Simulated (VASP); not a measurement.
## ZrC with PBE + D3(BJ): from relaxation to properties

What structure does ZrC take at this level, and what are its properties? The steps: rough relaxation of the start cell, relaxing cell and atoms (PBE + D3(BJ)), density, ELF and potential (PBE + D3(BJ)), bands along the symmetry lines (PBE + D3(BJ)), total and projected DOS (PBE + D3(BJ)), bands along the symmetry lines (PBE + D3(BJ) + SOC), optical spectrum (PBE + D3(BJ)) and bands along the symmetry lines (PBE + D3(BJ)), changed input. The cell is invented: it takes the structure of a Materials Project entry for ZrTiC2 (space group 123 there), with some of its atoms replaced by other elements, volume scaled by an estimate. It may not be a known or stable phase.

Method: PBE with D3(BJ); plane waves and PAW (Zr_sv, C), in the first sound run; inputs show where later runs differ, in VASP 6.6.1.

## Step 1: The starting structure

Before any relaxation, the start is as follows. Symmetry: I4/mmm, No. 139, tetragonal system. Conventional cell: a = 3.343 Å, b = 3.343 Å, c = 4.704 Å, α = 90.00°, β = 90.00°, γ = 90.00°. Zr has 6 C at 2.35 to 2.36 Å nearest. Nearest to C lie 6 Zr at 2.35 to 2.36 Å. It derives from ZrTiC2. it takes the structure of a Materials Project entry for ZrTiC2 (space group 123 there), with some of its atoms replaced by other elements, volume scaled by an estimate. Farther neighbours are not listed.

As a file:

```cif
data_structure
_symmetry_space_group_name_H-M 'P 1'
_symmetry_Int_Tables_number 1
_cell_length_a 3.3346
_cell_length_b 3.3346
_cell_length_c 3.3346
_cell_angle_alpha 119.831
_cell_angle_beta 119.831
_cell_angle_gamma 90.293
_cell_volume 26.28
loop_
_atom_site_label
_atom_site_type_symbol
_atom_site_fract_x
_atom_site_fract_y
_atom_site_fract_z
_atom_site_occupancy
Zr1 Zr 0.50000 0.50000 0.00000 1
C2 C 0.00000 0.00000 0.00000 1
```

## Step 2: Rough relaxation of the start cell

The start is only an estimate, so a cheap relaxation brings it near a minimum before any careful run. PBE, the usual starting point, adds the gradient of the density. A dispersion term adds the long-range attraction that semilocal functionals lack. D3 with Becke-Johnson damping keeps a finite attraction at short range.

Contents of INCAR:

```
SYSTEM = ZrC
PREC = Normal
ENCUT = 520
EDIFF = 1E-05
NELM = 60
ISMEAR = -1
SIGMA = 0.05
LREAL = .FALSE.
ALGO = Fast
GGA = PE
IVDW = 12
NBANDS = 14
LORBIT = 11
LWAVE = .FALSE.
LCHARG = .FALSE.
IBRION = 2
NSW = 40
ISIF = 3
EDIFFG = -0.04
```

Contents of POSCAR:

```
ZrC
1.0
   -1.6715300000      1.6715300000      2.3518570000
    1.6715300000     -1.6715300000      2.3518570000
    1.6715300000      1.6715300000     -2.3518570000
Zr C
1 1
Direct
    0.5000000000      0.5000000000      0.0000000000
    0.0000000000      0.0000000000      0.0000000000
```

Contents of KPOINTS:

```
Automatic mesh
0
Gamma
7 7 7
0 0 0
```

Potentials, in the order of the species: Zr_sv and C (PBE family, release 64).

The run is started by

```bash
mpirun -np 1 vasp_std
```

The runs that follow: relaxing cell and atoms (PBE + D3(BJ)); density, ELF and potential (PBE + D3(BJ)); bands along the symmetry lines (PBE + D3(BJ)); total and projected DOS (PBE + D3(BJ)); bands along the symmetry lines (PBE + D3(BJ) + SOC); optical spectrum (PBE + D3(BJ)); bands along the symmetry lines (PBE + D3(BJ)), changed input.

Q: Predict the relaxed volume.

With PBE + D3(BJ), ZrC relaxes to 12.77 Å³/atom in space group Fm-3m (held by the symmetry of the run) and comes out as a metal. Bands along the symmetry lines (PBE + D3(BJ)): Of the bands kept, 4 cross the Fermi level on this path. Bands along the symmetry lines (PBE + D3(BJ) + SOC): Of the bands kept, 8 cross the Fermi level on this path (spinor bands, one electron each).

- relaxed volume: 12.77 Å³/atom
- relaxed conventional cell a, b, c: 4.675, 4.675, 4.675 Å
- band gap: none, a metal
- band gap (PBE + D3(BJ) + SOC): none, a metal

LASPH was switched on together with spin-orbit coupling, so shifts put down to the coupling hold both changes. No search among competing phases was made. All values are for a static lattice at zero temperature.

Wall times in the study that this comes from, which may hold more runs than are used here (VASP, ZrC, 2 atoms, cutoff 520 eV), all on 1 MPI rank of Intel Xeon 6975P-C (Granite Rapids), shared host:

| run | level | k-mesh | wall time |
| --- | --- | --- | --- |
| cell relaxation | PBE+D3(BJ) | 7×7×7 | 14 s |
| cell relaxation | PBE+D3(BJ) | 10×10×10 | 18 s |
| SCF | PBE+D3(BJ) | 10×10×10 | 9.8 s |
| SCF and bands | PBE+D3(BJ) | 10×10×10 | 33 s |
| SCF and DOS | PBE+D3(BJ) | 14×14×14 | 24 s |
| SCF and bands | PBE+D3(BJ), spin-orbit | 8×8×8 | 98 s |
| SCF and optical response | PBE+D3(BJ) | 14×14×14 | 29 s |
| SCF and bands (altered settings) | PBE+D3(BJ) | 5×5×5 | 2 min |

[Lines on the potential files, build, host, timing and source positions are cut from VASP's logs without a mark.]

[Logs are printed without paths, hosts, clocks, repeated set-up lines and the standing remarks that a program may print on its own settings, such as how far it seeks lower states.]

[Hosts, paths, dates, database ids (printed as entryN), source tags and the programs' standing remarks are cut or masked in the printed files.]

[A measured line is paired with the nearest computed mode of its activity, which favours agreement.]

[In band tables of VASP the shares of atoms and orbitals are scaled to a sum of 1 inside the atoms' spheres.]
